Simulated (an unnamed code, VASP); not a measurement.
**MoP: VASP beside the unnamed code**

One calculation is typed for both programs; each brings its own data sets. How far apart do they land? The structure shown comes from an earlier run, which isn't shown and may have moved the atoms alone.

Program: the unnamed code. Level of theory: plane waves, with VASP 6.6.1 beside it; PBEsol. Results are calculated unless marked as measured.

### Step 1. The starting structure

It takes space group P-6m2 (No. 187, hexagonal). The conventional cell has a = 3.226 Å, b = 3.226 Å, c = 3.140 Å, α = 90.00°, β = 90.00°, γ = 120.00°. Nearest to Mo lie 6 P at 2.44 Å. Nearest to P lie 6 Mo at 2.44 Å. Farther neighbours are not listed.

### Step 2. The unnamed code: elastic constants, PBEsol, pair 1

The unnamed code runs on its default PAW (the set named soft_2) files.

Elastic constants are differences of stresses under small strains, so they test the stress and the mesh.

Contents of input.yaml:

```yaml
crystal:
  lattice:
    - [3.2258372619, 0.0, 0.0]
    - [-1.6129186309, 2.7936570173, 0.0]
    - [0.0, 0.0, 3.1399130278]
  atoms:
    - { symbol: Mo, position: [0.0, 0.0, 0.0] }
    - { symbol: P, position: [0.3333333333, 0.6666666667, 0.5] }
kpoints:
  mp_grid: { grid: [4, 4, 4] }
hamiltonian:
  xc: pbesol
scf:
  occupations: { method: methfessel_paxton, width: 0.25 }
output:
  forces: true
  stress: true
  eigenvalues: true
elastic:
  mode: relaxed_ion
  stencil: two_point
  amplitude: 0.01
```

Launch:

```sh
$ dft run input.yaml --threads 4 --pin off --max-ram 16384MiB --backend cpu --events-out ev --progress --plain --runs-dir out
```

Numbers of over 12 decimals in the logs are rounded to 6 here.

Log:

```text
Engine: dft, aarch64-unknown-linux-gnu
Pseudopotentials: kind: paw
Pseudopotential: Mo, paw, valence charge 14, recommended cutoff 420 eV (normal), Mo.paw
Pseudopotential: P, paw, valence charge 5, recommended cutoff 420 eV (normal), P.paw
Functional definition: PBEsol
  exchange = pbesol_x
  correlation = pbesol_c
Crystal: 2 atoms, lattice volume = 28.297 Å³
Basis set: ecut = 420 eV, 575 PW (Γ), exchange–correlation on 48×48×48 points (8 copies of the dense FFT grid, shifted against one another)
Bands: 14, of which v1, the nominal top of the filled ones, is band 10 counted from 1 (9 counted from 0)
Symmetry: 12 space group operations
Space group: P-6m2 (ITA 187), of the structure as read, at distance tolerance 3.0e-5 Å
k-points: 12 of 64 (time reversal used)
Non-local potential: Mo, projectors of the file, l = 0: 3, l = 1: 2, l = 2: 2, l = 3: 1
Non-local potential: P, projectors of the file, l = 0: 2, l = 1: 2, l = 2: 2
PAW form: soft (Blöchl's): semilocal exchange-correlation on the pseudo side does not see the compensation charge
PAW frozen core: Mo, regenerated for the run's functional, and the local potential with it (the file was generated under x = pbe(κ = 0.804, μ = 0.219515), c = pbe(β = 0.066725))
PAW frozen core: P, regenerated for the run's functional, and the local potential with it (the file was generated under x = pbe(κ = 0.804, μ = 0.219515), c = pbe(β = 0.066725))
PAW one-centre angular grid: Mo, 590 points (default); XC on 64 Gauss nodes
PAW one-centre angular grid: P, 110 points (default); XC on 64 Gauss nodes
Initial density: superposition of atomic densities (neutral atoms: chi_scale 0, normalization atom), corrected by the library's trained network
Initial wavefunctions: pseudopotential atomic-orbital guess
Functional: x = pbesol(κ = 0.804, μ = 0.123457), c = pbesol(β = 0.046)
SCF iter   1: F=—  HF=-5639.059777 eV  |F-HF|=—  |Δ(HF+E_count)|=         —  Δρ=9.21e-3  dr2=8.98e-3  ethr=1.77e-3  ⟨swp⟩=5.0  Hψ=956  notcnv=0
preconditioner: auto → none  [metal: Δε(μ)=0.148 eV  Ē_g=8.940 eV  σ=0.250 eV  W_gap=0.44  n_scr=8 (ndim 8)  ℏωp=23.2 eV  f_vac=0.000  D(μ)=0.69/eV (n_scr^D=2)  sad-step TF]
SCF iter   2: F=—  HF=-5639.059357 eV  |F-HF|=—  |Δ(HF+E_count)|=   4.20e-4  S|Δr|=    0.00e0  Δρ=5.21e-3  dr2=3.05e-3  ethr=4.73e-5  ⟨swp⟩=1.0  Hψ=264  notcnv=0
SCF iter   3: F=—  HF=-5639.059278 eV  |F-HF|=—  |Δ(HF+E_count)|=   7.94e-5  S|Δr|=    0.00e0  Δρ=2.48e-4  dr2=8.42e-6  ethr=1.61e-5  ⟨swp⟩=3.0  Hψ=273  notcnv=0
SCF iter   4: F=—  HF=-5639.059283 eV  |F-HF|=—  |Δ(HF+E_count)|=   5.09e-6  S|Δr|=    0.00e0  Δρ=5.65e-5  dr2=8.72e-7  ethr=4.43e-8  ⟨swp⟩=2.2  Hψ=276  notcnv=0
SCF iter   5: F=—  HF=-5639.059282 eV  |F-HF|=—  |Δ(HF+E_count)|=   4.09e-7  S|Δr|=    0.00e0  Δρ=8.51e-6  dr2=8.60e-9  ethr=4.59e-9  ⟨swp⟩=2.9  Hψ=289  notcnv=0
SCF iter   6: F=—  HF=-5639.059282 eV  |F-HF|=—  |Δ(HF+E_count)|=   1.67e-9  S|Δr|=    0.00e0  Δρ=1.74e-6  dr2=5.56e-10  ethr=4.53e-11  ⟨swp⟩=2.8  Hψ=287  notcnv=0
SCF iter   7: F=—  HF=-5639.059282 eV  |F-HF|=—  |Δ(HF+E_count)|=  9.09e-11  S|Δr|=    0.00e0  Δρ=3.13e-7  dr2=9.65e-12  ethr=2.93e-12  ⟨swp⟩=2.5  Hψ=255  notcnv=0
SCF iter   8: F=—  HF=-5639.059282 eV  |F-HF|=—  |Δ(HF+E_count)|=  4.55e-12  S|Δr|=    0.00e0  Δρ=3.26e-8  dr2=2.09e-13  ethr=5.08e-14 (applied; sched 1.00e-12)  ⟨swp⟩=2.8  Hψ=278  notcnv=0
SCF iter   9: F=-5639.059282 eV  HF=-5639.059282 eV  |F-HF|=0.00e0  |Δ(HF+E_count)|=    0.00e0  S|Δr|=    0.00e0  Δρ=3.19e-9  dr2=2.64e-15  ethr=1.00e-12  ⟨swp⟩=4.8  Hψ=550  notcnv=0
SCF 1 converged in 9 iterations: F = -5639.059282 eV  dr2 = 2.64e-15
  greatest PAW one-centre occupation: 0.999 electrons in one spin orbital (limit 2), on the Mo atom at site 0 (counted from 0), in its partial waves of l = 0
Crystal: 2 atoms, lattice volume = 28.014 Å³
Basis set: ecut = 420 eV, 543 PW (Γ), exchange–correlation on 48×48×48 points (8 copies of the dense FFT grid, shifted against one another)
Symmetry: 4 space group operations
k-points: 21 of 64 (time reversal used)
Initial density: handed on by an earlier stage of this run
Initial wavefunctions: pseudopotential atomic-orbital guess (no wavefunctions were taken with the density)
iter 1 solved again at ethr=4.67e-4 eV; its pass at ethr=3.10e-3 eV (dr2=8.87e-2 eV) is discarded
SCF iter   1: F=—  HF=-5639.089129 eV  |F-HF|=—  |Δ(HF+E_count)|=         —  Δρ=1.90e-2  dr2=9.05e-2  ethr=4.67e-4  ⟨swp⟩=1.0  Hψ=2097  notcnv=0
preconditioner: auto → none  [insulator: Δε(μ)=0.163 eV  Ē_g=9.050 eV  σ=0.250 eV  W_gap=0.51  n_scr=8 (ndim 8)  ℏωp=23.3 eV  f_vac=0.000  D(μ)=0.61/eV (n_scr^D=0)  ε∞_Penn≈7.6]
SCF iter   2: F=—  HF=-5639.056652 eV  |F-HF|=—  |Δ(HF+E_count)|=   3.25e-2  S|Δr|=    0.00e0  Δρ=3.94e-3  dr2=3.04e-3  ethr=4.67e-4  ⟨swp⟩=3.0  Hψ=497  notcnv=0
[...]
SCF 16 converged in 9 iterations: F = -5639.057629 eV  dr2 = 5.25e-15
relax step   1: F+E_penalty+E_count = -5639.05762946 eV  Δ(F+E_penalty+E_count) = +0.000e0 eV  max|allowed force component| = 2.849e-3 eV/Å  Δτ_max = 0.0000 Å  (9 SCF iters, accepted)
[...]
relax step   2: F+E_penalty+E_count = -5639.05762972 eV  Δ(F+E_penalty+E_count) = -2.685e-7 eV  max|allowed force component| = 3.321e-4 eV/Å  Δτ_max = 0.0001 Å  (6 SCF iters, accepted)
[...]
relax step   3: F+E_penalty+E_count = -5639.05762973 eV  Δ(F+E_penalty+E_count) = -3.583e-9 eV  max|allowed force component| = 8.211e-5 eV/Å  Δτ_max = 0.0000 Å  (5 SCF iters, accepted)
[...]
relax step   4: F+E_penalty+E_count = -5639.05762973 eV  Δ(F+E_penalty+E_count) = -2.365e-10 eV  max|allowed force component| = 4.398e-6 eV/Å  Δτ_max = 0.0000 Å  (4 SCF iters, accepted)
iter 1 solved again at ethr=1.00e-12 eV; its pass at ethr=3.10e-3 eV (dr2=8.37e-13 eV) is discarded
SCF iter   1: F=—  HF=-5639.057629 eV  |F-HF|=—  |Δ(HF+E_count)|=         —  Δρ=1.14e-7  dr2=1.39e-12  ethr=1.00e-12  ⟨swp⟩=2.2  Hψ=1971  notcnv=0
SCF iter   2: F=—  HF=-5639.057630 eV  |F-HF|=—  |Δ(HF+E_count)|=   3.75e-7  S|Δr|=    0.00e0  Δρ=6.33e-8  dr2=4.92e-13  ethr=7.33e-15 (applied; sched 1.00e-12)  ⟨swp⟩=3.0  Hψ=677  notcnv=0
SCF iter   3: F=—  HF=-5639.057630 eV  |F-HF|=—  |Δ(HF+E_count)|=    0.00e0  S|Δr|=    0.00e0  Δρ=4.11e-8  dr2=1.85e-13  ethr=2.59e-15 (applied; sched 1.00e-12)  ⟨swp⟩=1.0  Hψ=336  notcnv=0
SCF iter   4: F=-5639.057630 eV  HF=-5639.057630 eV  |F-HF|=9.09e-13  |Δ(HF+E_count)|=  9.09e-13  S|Δr|=    0.00e0  Δρ=2.29e-8  dr2=5.46e-14  ethr=1.00e-12  ⟨swp⟩=3.7  Hψ=901  notcnv=0
SCF 20 converged in 4 iterations: F = -5639.057630 eV  dr2 = 5.46e-14
SCF converged after 9 iterations
Stability not checked: this state was not tested for a lower state beside it, because cold or Methfessel-Paxton smearing, or corrected tetrahedra, fill the levels in a way that the test cannot read (fill_not_monotonic; see scf.lower_state_search)
Free energy (F): -5639.059282 eV
Harris-Foulkes:  -5639.059282 eV  (|F-HF|=0.00e0)
Internal energy: -5639.059935 eV  (E = F + TS)
E sigma→0 (E₀):  -5639.059446 eV
Entropy (-TS):   0.000652 eV (0.326 meV/atom)
Fermi energy:    17.233516 eV
Step filling:    the computed levels leave a gap of 0.1221 eV = 0.5 smearing widths at the electron count; against every level under it full and every level over it empty, smearing changes F+E_penalty+E_count by +0.325 meV and its σ→0 estimate by +0.162 meV
--- Per-component energies (eV) ---
  E_band       = -59.350759
  E_kinetic    = 518.289805
  E_local      = -1017.779384  (includes V_loc(G=0)·N_el)
  E_nonlocal   = 178.460561
  E_hartree    = 353.969912
  E_xc         = -246.432893
  E_vxc        = -293.157219  (∫ρ·V_xc dr)
  E_paw        = -3698.247352  (= ΣΔE_a)
  E_vpaw       = -153.104390  (= ΣTr[D̂ρ^β])
  E_aug_tail   = 0.000046  (compensation charges beyond the density's cutoff)
  E_ewald      = -1727.576024
  E_core_change = 0.255395  (= ΣΔE_core)
  E_smearing   = 0.000652  (= −TS)
  E_closure    = -0.000000  (closes the sum)
  Σ components = -5639.059282   (vs F -5639.059282, Δ=0.00e0)
--- Forces (eV/Å), atoms counted from 1 ---
  atom   1  Mo     0.00000000    -0.00000000     0.00000000
  atom   2  P      0.00000000    -0.00000000     0.00000000
  max |Σ_I F_I| component: 1.48e-16 eV/Å
--- Stress (GPa, compression-positive) ---
        0.000911      -0.000000       0.000000
       -0.000000       0.000911       0.000000
        0.000000       0.000000      -0.004404
  P = ⅓ Tr σ = -0.0009 GPa (-0.009 kbar)
--- Band table (eV; the first three rows and the last of 12) ---
  k-point 0: bands = [... 6 lower, 13.9905, 13.9905, 16.9805, 17.7228, 17.7228, 21.6492, 21.6492, 22.8639]
  k-point 1: bands = [... 6 lower, 14.4135, 14.4135, 16.1334, 16.1334, 17.2370, 21.8030, 21.8030, 23.6296]
  k-point 2: bands = [... 6 lower, 14.5451, 14.5451, 15.7114, 15.7114, 19.0132, 20.3413, 20.3413, 25.3557]
  k-point 11: bands = [... 6 lower, 11.4509, 14.0585, 15.6031, 19.2795, 19.6609, 20.5043, 23.0065, 23.5234]
--- Elastic constants: 3 strain directions × 2 members + reference (group order 12) ---
  dense FFT box of the reference and of every strained cell: 24×24×24
  strains applied: 11, 33, 23; error gains: componentwise 1.00 (the most a stress slope's error grows in a printed constant), spectral 1.41 (1 for all six strains in a standard setting)
  C = ∂σ_k/∂η_j (tension-positive GPa; Voigt order 11 22 33 23 13 12):
       365.948    151.433    152.110      0.000      0.000     -0.000
       151.433    365.948    152.110      0.000      0.000      0.000
       151.783    151.783    535.176      0.000      0.000     -0.000
         0.000      0.000      0.000    187.383      0.000      0.000
         0.000      0.000      0.000      0.000    187.383      0.000
         0.000     -0.000      0.000      0.000      0.000    107.257
  reference stress σ⁰ (GPa):     -0.001     -0.001      0.004     -0.000     -0.000      0.000
  C* (energy form; C + prestress term) asymmetry max|C*_kj − C*_jk| = 3.223e-1 GPa — a small one proves nothing (zero by symmetry where the batch's group is 432, −43m or m−3m); a large one is finite-difference/SCF noise where every solve meets its electron count
  moduli (Voigt/Reuss/Hill, GPa): K = 241.97/235.44/238.70   G = 150.52/140.40/145.46   E = 362.71   ν = 0.247
  mechanically stable: yes (min eigenvalue of sym C = 107.26 GPa)
  strain η (Voigt 11):  stress-route row diagonal C_11 = 365.95 GPa, energy-path curvature d²(F+E_count+ΔE)/dδ²/Ω₀ = 366.08 GPa
         δ    σ_11 (GPa)             F (eV)   n_scf  n_hpsi   n_pw
    -1.000e-2      -3.7639       -5639.0559940       4    3634    560   relax 3 steps, max|allowed force component| 2.06e-5 eV/Å
     1.000e-2       3.5550       -5639.0561228       4    3613    575   relax 3 steps, max|allowed force component| 1.07e-5 eV/Å
  strain η (Voigt 33):  stress-route row diagonal C_33 = 535.18 GPa, energy-path curvature d²(F+E_count+ΔE)/dδ²/Ω₀ = 535.84 GPa
         δ    σ_33 (GPa)             F (eV)   n_scf  n_hpsi   n_pw
    -1.000e-2      -5.6091       -5639.0544081       8    3182    568   relax 0 steps, max|allowed force component| 9.25e-18 eV/Å
     1.000e-2       5.0944       -5639.0547100       7    2913    575   relax 0 steps, max|allowed force component| 1.85e-17 eV/Å
  strain η (Voigt 23):  stress-route row diagonal C_44 = 187.38 GPa, energy-path curvature d²(F+E_count+ΔE)/dδ²/Ω₀ = 187.35 GPa
         δ    σ_23 (GPa)             F (eV)   n_scf  n_hpsi   n_pw
    -1.000e-2      -1.8738       -5639.0576297       4    4077    572   relax 3 steps, max|allowed force component| 1.65e-5 eV/Å
     1.000e-2       1.8738       -5639.0576297       4    4079    572   relax 4 steps, max|allowed force component| 4.40e-6 eV/Å
```

Run time: 4.6 s. Hardware: 4 threads of Arm Neoverse V2, shared host; peak memory 0.31 GiB.

Reading the cycles: dr2 is the Hartree energy of the density residual (eV), the measure of convergence; HF is the Harris–Foulkes estimate of the energy, which meets the free energy F at convergence.

(Continued in part 2 of 2.)

[Lines on the potential files, build, host, timing and source positions are cut from VASP's logs without a mark.]

[Logs are printed without paths, hosts, clocks, repeated set-up lines and the standing remarks that a program may print on its own settings, such as how far it seeks lower states.]

[Hosts, paths, dates, database ids (printed as entryN), source tags and the programs' standing remarks are cut or masked in the printed files.]

[VASP runs that did not converge can be left out without a line of their own.]
